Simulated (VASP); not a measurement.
# Ca2AsI (R-3m) in VASP: further runs

Ca2AsI is run at these levels: r2SCAN; tasks: single point.

Everything below comes from runs of VASP 6.6.1. Logs are shortened: lines on timing, memory, paths and dates and some standing lists are left out, and cuts for length are marked.

### Step 1. The cell of the first run

Symmetry: R-3m, No. 166, trigonal system. The conventional cell has a = 4.265 Å, b = 4.265 Å, c = 22.959 Å, α = 90.00°, β = 90.00°, γ = 120.00°. Ca (site symmetry 3m) has 3 As at 2.87 Å and 3 I at 3.40 Å and 3 Ca at 3.86 Å within 3.9 Å. Within 3.8 Å of As (site symmetry -3m) lie 6 Ca at 2.87 Å. I (site symmetry -3m) has 6 Ca at 3.40 Å and 6 I at 4.27 Å and 6 As at 4.55 Å within 4.6 Å.

### Step 2. Single point, r2SCAN (strain -0.030 along x and y, +0.030 along z)

The input, POSCAR:

```
Ca2AsI
1.0
    2.1325442229      1.2312249811      7.6529000000
   -2.1325442229      1.2312249811      7.6529000000
    0.0000000000     -2.4624499622      7.6529000000
Ca As I
2 1 1
Direct
    0.2313000000      0.2313000000      0.2313000000
    0.7687000000      0.7687000000      0.7687000000
    0.5000000000      0.5000000000      0.5000000000
    0.0000000000      0.0000000000      0.0000000000
```

The input, INCAR.step1:

```
SYSTEM = Ca2AsI
PREC = Accurate ; ENCUT = 520
ISMEAR = 0 ; SIGMA = 0.05
LREAL = .FALSE. ; LASPH = .TRUE.
NELM = 60 ; NBANDS = 24
GGA = PE ; ALGO = Normal
EDIFF = 1E-4 ; LWAVE = .TRUE.
LCHARG = .FALSE.
```

The input, INCAR.step2:

```
SYSTEM = Ca2AsI
PREC = Accurate ; ENCUT = 520
EDIFF = 1E-6 ; ISMEAR = 0
SIGMA = 0.05 ; LREAL = .FALSE.
LASPH = .TRUE. ; NELM = 60
ALGO = Normal ; ISIF = 2
LWAVE = .FALSE. ; LCHARG = .FALSE.
METAGGA = R2SCAN ; LMIXTAU = .TRUE.
NBANDS = 24 ; ISTART = 1
```

The input, KPOINTS:

```
Automatic mesh
0
G
  6 6 6
  0 0 0
```

Potentials or basis: VASP PAW PBE potentials, release 64 (Ca_sv, As, I).

Run with:

```sh
$ cat potpaw_PBE.64/Ca_sv/POTCAR potpaw_PBE.64/As/POTCAR potpaw_PBE.64/I/POTCAR > POTCAR
$ cp INCAR.step1 INCAR
$ mpirun -np 1 vasp_std > vasp.out
$ cp INCAR.step2 INCAR
$ mpirun -np 1 vasp_std > vasp.out
```

OUTCAR:

```text
SYSTEM = Ca2AsI
   PREC = Accurate
   ENCUT = 520
   EDIFF = 1E-6
   ISMEAR = 0
   LREAL = .FALSE.
   LASPH = .TRUE.
   NELM = 60
   ISIF = 2
   METAGGA = R2SCAN
   ISTART = 1

 ion  position               nearest neighbor table
   1  0.231  0.231  0.231-   3 2.87   3 2.87   3 2.87
   2  0.769  0.769  0.769-   3 2.87   3 2.87   3 2.87
   3  0.500  0.500  0.500-   1 2.87   2 2.87   1 2.87   1 2.87   2 2.87   2 2.87
   4  0.000  0.000  0.000-

  LATTYP: Found a trigonal (rhomboedric) cell.
 ALAT       =     8.0393120493
 COS(alpha) =     0.8592694727

  Lattice vectors:

 A1 = (   2.1325442229,   1.2312249811,   7.6529000000)
 A2 = (  -2.1325442229,   1.2312249811,   7.6529000000)
 A3 = (   0.0000000000,  -2.4624499622,   7.6529000000)

Analysis of symmetry for initial positions (statically):
=====================================================================
 Subroutine PRICEL returns:
 Original cell was already a primitive cell.

 Routine SETGRP: Setting up the symmetry group for a
 trigonal (rhombohedral) supercell.

 Subroutine GETGRP returns: Found 12 space group operations
 (whereof 12 operations were pure point group operations)
 out of a pool of 12 trial point group operations.

The static configuration has the point symmetry D_3d.

Analysis of symmetry for dynamics (positions and initial velocities):
=====================================================================
 Subroutine PRICEL returns:
 Original cell was already a primitive cell.

 Routine SETGRP: Setting up the symmetry group for a
 trigonal (rhombohedral) supercell.

 Subroutine GETGRP returns: Found 12 space group operations
 (whereof 12 operations were pure point group operations)
 out of a pool of 12 trial point group operations.

The dynamic configuration has the point symmetry D_3d.

 Subroutine INISYM returns: Found 12 space group operations
 (whereof 12 operations are pure point group operations),
 and found     1 'primitive' translations

----------------------------------------------------------------------------------------

                                     Primitive cell

  volume of cell :     120.5626

  direct lattice vectors                    reciprocal lattice vectors
     2.132544223  1.231224981  7.652900000     0.234461726  0.135366541  0.043556473
    -2.132544223  1.231224981  7.652900000    -0.234461726  0.135366541  0.043556473
     0.000000000 -2.462449962  7.652900000     0.000000000 -0.270733082  0.043556473

  length of vectors
     8.039312049  8.039312049  8.039312049     0.274214456  0.274214456  0.274214456

  position of ions in fractional coordinates (direct lattice)
     0.231300000  0.231300000  0.231300000
     0.768700000  0.768700000  0.768700000
     0.500000000  0.500000000  0.500000000
     0.000000000  0.000000000  0.000000000

  ion indices of the primitive-cell ions
   primitive index   ion index
                 1           1
                 2           2
                 3           3
                 4           4

----------------------------------------------------------------------------------------

 KPOINTS: Automatic mesh

Automatic generation of k-mesh.
 Grid dimensions read from file:
 generate k-points for:    6    6    6

 Generating k-lattice:

  Cartesian coordinates                     Fractional coordinates (reciprocal lattice)
     0.039076954  0.022561090  0.007259412     0.166666667 -0.000000000  0.000000000
    -0.039076954  0.022561090  0.007259412    -0.000000000  0.166666667  0.000000000
     0.000000000 -0.045122180  0.007259412     0.000000000  0.000000000  0.166666667

  Length of vectors
     0.045702409  0.045702409  0.045702409

  Shift w.r.t. Gamma in fractional coordinates (k-lattice)
     0.000000000  0.000000000  0.000000000

 Subroutine IBZKPT returns following result:
 ===========================================

 Found     32 irreducible k-points:

 Following reciprocal coordinates:
            Coordinates               Weight
  0.000000  0.000000  0.000000      1.000000
  0.166667  0.000000  0.000000      6.000000
  0.333333  0.000000 -0.000000      6.000000
  0.500000 -0.000000  0.000000      3.000000
  0.166667  0.166667  0.000000      6.000000
  0.333333  0.166667  0.000000     12.000000
[... 16 lines left out ...]
  0.500000  0.500000  0.166667      6.000000
 -0.333333  0.500000  0.166667     12.000000
 [... further k-points ...]
   k-points           NKPTS =     32   k-points in BZ     NKDIM =     32   number of bands    NBANDS=     24
   number of dos      NEDOS =    301   number of ions     NIONS =      4
   total plane-waves  NPLWV = 216000
   dimension x,y,z NGX =    60 NGY =   60 NGZ =   60
   dimension x,y,z NGXF=   120 NGYF=  120 NGZF=  120
   ions per type =               2   1   1
   NGX,Y,Z   is equivalent  to a cutoff of  12.41, 12.41, 12.41 a.u.
   NGXF,Y,Z  is equivalent  to a cutoff of  24.81, 24.81, 24.81 a.u.
 SYSTEM =  Ca2AsI
   PREC   = accura    normal or accurate (medium, high low for compatibility)
   ISTART =      1    job   : 0-new  1-cont  2-samecut
   ICHARG =      0    charge: 1-file 2-atom 10-const
   ISPIN  =      1    spin polarized calculation?
   LNONCOLLINEAR =      F non collinear calculations
   LSORBIT =      F    spin-orbit coupling
   LASPH  =      T    aspherical Exc in radial PAW
   ENCUT  =  520.0 eV  38.22 Ry    6.18 a.u.  14.95 14.95 14.95*2*pi/ulx,y,z
   NELM   =     60;   NELMIN=  2; NELMDL=  0     # of ELM steps
   EDIFF  = 0.1E-05   stopping-criterion for ELM
   LREAL  =      F    real-space projection
   EDIFFG = 0.1E-04   stopping-criterion for IOM
   NSW    =      0    number of steps for IOM
   IBRION =     -1    ionic relax: 0-MD 1-quasi-New 2-CG
   NFREE  =      0    steps in history (QN), initial steepest desc. (CG)
   ISIF   =      2    stress and relaxation
   ISYM   =      2    0-nonsym 1-usesym 2-fastsym
   POTIM  = 0.5000    time-step for ionic-motion
   TEBEG  =    0.0;   TEEND  =   0.0 temperature during run
   PSTRESS=    0.0 pullay stress
   NELECT =      32.0000    total number of electrons
   NUPDOWN=      -1.0000    fix difference up-down
   EMIN   =  10.00;   EMAX   =-10.00  energy-range for DOS
   EFERMI =   0.00;   METHOD = LEGACY
   ISMEAR =     0;   SIGMA  =   0.05  broadening in eV -4-tet -1-fermi 0-gaus
   EFERMI_NEDOS =   21; number of points for ismear=-14 and -15
   IALGO  =     38    algorithm
   IMIX   =      4    mixing-type and parameters
     AMIX     =   0.40;   BMIX     =  1.00
     AMIX_MAG =   1.60;   BMIX_MAG =  1.00
  volume/ion in A,a.u.               =      30.14       203.40
  Fermi-wavevector in a.u.,A,eV,Ry     =   1.052092  1.988166 15.060269  1.106899
  Thomas-Fermi vector in A             =   2.187161
   LORBIT       =      0    0 simple, 1 ext, 2 COOP (PROOUT), +10 PAW based schemes
   METAGGA = R2SCAN    functional components
   LHFCALC =     F    Hartree Fock is set to
   AEXX    =    0.0000 exact exchange contribution
   IVDW    =     0    specifies the selected vdW correction
   LEPSILON=     F    determine dielectric tensor
   LRPA    =     F    only Hartree local field effects (RPA)
 non-spin polarized calculation
 Gauss-broadening in eV      SIGMA  =   0.05
  energy-cutoff  :      520.00
  volume of cell :      120.56
 maximum number of plane-waves:      3272
   NGX = 29   NGY = 29   NGZ = 29

 number of electron      32.0000001 magnetization

 Free energy of the ion-electron system (eV)
  ---------------------------------------------------
  ext. energy  EPLUGINS =         0.00000000
  ---------------------------------------------------
  free energy    TOTEN  =       -59.84332988 eV

  energy without entropy =      -59.84332988  energy(sigma->0) =      -59.84332988

 E-fermi :   3.6313     XC(G=0):  -9.1682

 val. band max:        3.4258532952   @ k =   0.0000   0.0000   0.0000
 cond. band min:       5.1226191981   @ k =   0.5000   0.5000   0.0000
 fundamental gap:      1.6967659030
 Fermi energy:         3.6313127831

 k-point     1 :       0.0000    0.0000    0.0000
  band No.  band energies     occupation
      1     -38.6866      2.00000
      2     -38.6773      2.00000
      3     -18.9302      2.00000
      4     -18.8299      2.00000
      5     -18.8042      2.00000
      6     -18.8042      2.00000
[... 16 lines left out ...]
     23       7.9294      0.00000
     24       8.4502      0.00000

 k-point     2 :       0.1667    0.0000    0.0000
  band No.  band energies     occupation
      1     -38.6852      2.00000
      2     -38.6770      2.00000
      3     -18.9225      2.00000
      4     -18.8395      2.00000
      5     -18.8143      2.00000
      6     -18.8108      2.00000
[... 16 lines left out ...]
     23       8.2374      0.00000
     24       8.6648      0.00000

 k-point     3 :       0.3333    0.0000   -0.0000
  band No.  band energies     occupation
      1     -38.6821      2.00000
      2     -38.6767      2.00000
      3     -18.9068      2.00000
      4     -18.8695      2.00000
      5     -18.8297      2.00000
      6     -18.8220      2.00000
[... 16 lines left out ...]
     23       8.5645      0.00000
     24       8.9397      0.00000

 k-point     4 :       0.5000   -0.0000    0.0000
  band No.  band energies     occupation
      1     -38.6801      2.00000
      2     -38.6770      2.00000
      3     -18.8954      2.00000
      4     -18.8913      2.00000
      5     -18.8339      2.00000
      6     -18.8308      2.00000
[... 16 lines left out ...]
     23       8.7151      0.00000
     24       8.8071      0.00000

 k-point     5 :       0.1667    0.1667    0.0000
  band No.  band energies     occupation
      1     -38.6852      2.00000
      2     -38.6770      2.00000
      3     -18.9220      2.00000
      4     -18.8406      2.00000
      5     -18.8137      2.00000
      6     -18.8110      2.00000
[... 16 lines left out ...]
     23       8.1316      0.00000
     24       8.7325      0.00000

 k-point     6 :       0.3333    0.1667    0.0000
  band No.  band energies     occupation
      1     -38.6829      2.00000
      2     -38.6767      2.00000
      3     -18.9103      2.00000
      4     -18.8574      2.00000
      5     -18.8367      2.00000
      6     -18.8175      2.00000
[... 16 lines left out ...]
     23       8.4426      0.00000
     24       8.5837      0.00000
[... 379 lines left out ...]
 k-point    21 :      -0.3333    0.3333    0.1667
  band No.  band energies     occupation
      1     -38.6801      2.00000
      2     -38.6770      2.00000
      3     -18.8971      2.00000
      4     -18.8812      2.00000
      5     -18.8497      2.00000
      6     -18.8254      2.00000
[... 16 lines left out ...]
     23       8.8771      0.00000
     24       8.9916      0.00000

 k-point    22 :      -0.1667    0.3333    0.1667
  band No.  band energies     occupation
      1     -38.6801      2.00000
      2     -38.6770      2.00000
      3     -18.8974      2.00000
      4     -18.8807      2.00000
      5     -18.8491      2.00000
      6     -18.8258      2.00000
[... 16 lines left out ...]
     23       8.6745      0.00000
     24       8.9540      0.00000

 k-point    23 :       0.5000    0.5000    0.1667
  band No.  band energies     occupation
      1     -38.6820      2.00000
      2     -38.6767      2.00000
      3     -18.9061      2.00000
      4     -18.8750      2.00000
      5     -18.8262      2.00000
      6     -18.8228      2.00000
[... 16 lines left out ...]
     23       8.4682      0.00000
     24       8.8020      0.00000

 k-point    24 :      -0.3333    0.5000    0.1667
  band No.  band energies     occupation
      1     -38.6801      2.00000
      2     -38.6770      2.00000
      3     -18.8977      2.00000
      4     -18.8828      2.00000
      5     -18.8488      2.00000
      6     -18.8244      2.00000
[... 16 lines left out ...]
     23       8.8411      0.00000
     24       8.9049      0.00000

 [... further k-points ...]

------------------------ aborting loop because EDIFF is reached ----------------------------------------

  FORCE on cell =-STRESS in cart. coord.  units (eV):
  Direction    XX          YY          ZZ          XY          YZ          ZX
  --------------------------------------------------------------------------------------
  -------------------------------------------------------------------------------------
  Total        1.7928628      1.7928628     -0.2453034      0.0000000      0.0000000      0.0000000
  in kB       23.8256565     23.8256565     -3.2598781      0.0000000      0.0000000      0.0000000
  external PRESSURE =      14.7971450 kB  Pullay stress =       0.0000000 kB

 VOLUME and BASIS-vectors are now :
 -----------------------------------------------------------------------------
  energy-cutoff  :      520.00
  volume of cell :      120.56
      direct lattice vectors                 reciprocal lattice vectors
     2.132544223  1.231224981  7.652900000     0.234461726  0.135366541  0.043556473
    -2.132544223  1.231224981  7.652900000    -0.234461726  0.135366541  0.043556473
     0.000000000 -2.462449962  7.652900000     0.000000000 -0.270733082  0.043556473

 POSITION                                       TOTAL-FORCE (eV/Angst)
 -----------------------------------------------------------------------------------
      0.00000      0.00000      5.31035         0.000000     -0.000000      0.045525
      0.00000      0.00000     17.64835         0.000000      0.000000     -0.045525
      0.00000      0.00000     11.47935         0.000000     -0.000000      0.000000
      0.00000      0.00000      0.00000        -0.000000     -0.000000      0.000000
 -----------------------------------------------------------------------------------
    total drift:                                0.000000     -0.000000      0.000000

  FREE ENERGIE OF THE ION-ELECTRON SYSTEM (eV)
  ---------------------------------------------------
  free  energy   TOTEN  =       -59.8433298758 eV

  energy  without entropy=      -59.8433298757  energy(sigma->0) =      -59.84332988
```

It took 11 min on 1 thread of Intel Xeon Platinum 8488C (Sapphire Rapids), shared host; peak memory 0.58 GiB.

What came out:

```
Free energy            : -59.8433 eV
Pressure               : 1.5 GPa
Largest force          : 0.046 eV/Å
Band gap on the k mesh : 1.70 eV (least direct gap 2.04 eV)
```

Forces on the atoms (eV/Å):
```
Ca   0.000  0.000  0.046
Ca   0.000  0.000 -0.046
As   0.000  0.000  0.000
I    0.000  0.000  0.000
```

Levels at points of the mesh, in eV from the valence-band top:
```tsv
k point	band 13	band 14	band 15	band 16	band 17	band 18	band 19	band 20
(0.00, 0.00, 0.00)	-2.61	-0.93	0.00	0.00	2.74	3.24	3.42	3.42
(0.50, 0.00, 0.00)	-3.13	-2.22	-0.97	-0.35	2.34	3.30	3.75	4.74
(0.50, 0.50, 0.00)	-3.13	-1.89	-0.71	-0.35	1.70	2.99	3.35	4.44
(0.50, 0.50, 0.50)	-2.58	-1.89	-0.14	-0.14	3.04	3.68	3.68	3.79
```

Caveat: the cell differs from its parent crystal (strain -0.030 along x and y, +0.030 along z); the PAW data sets were made with another functional, which shifts forces and pressure a little; spin-orbit coupling is left out, which moves the levels of the heavy elements. A k mesh can miss the band edges.

(Continued in part 2 of 2.)
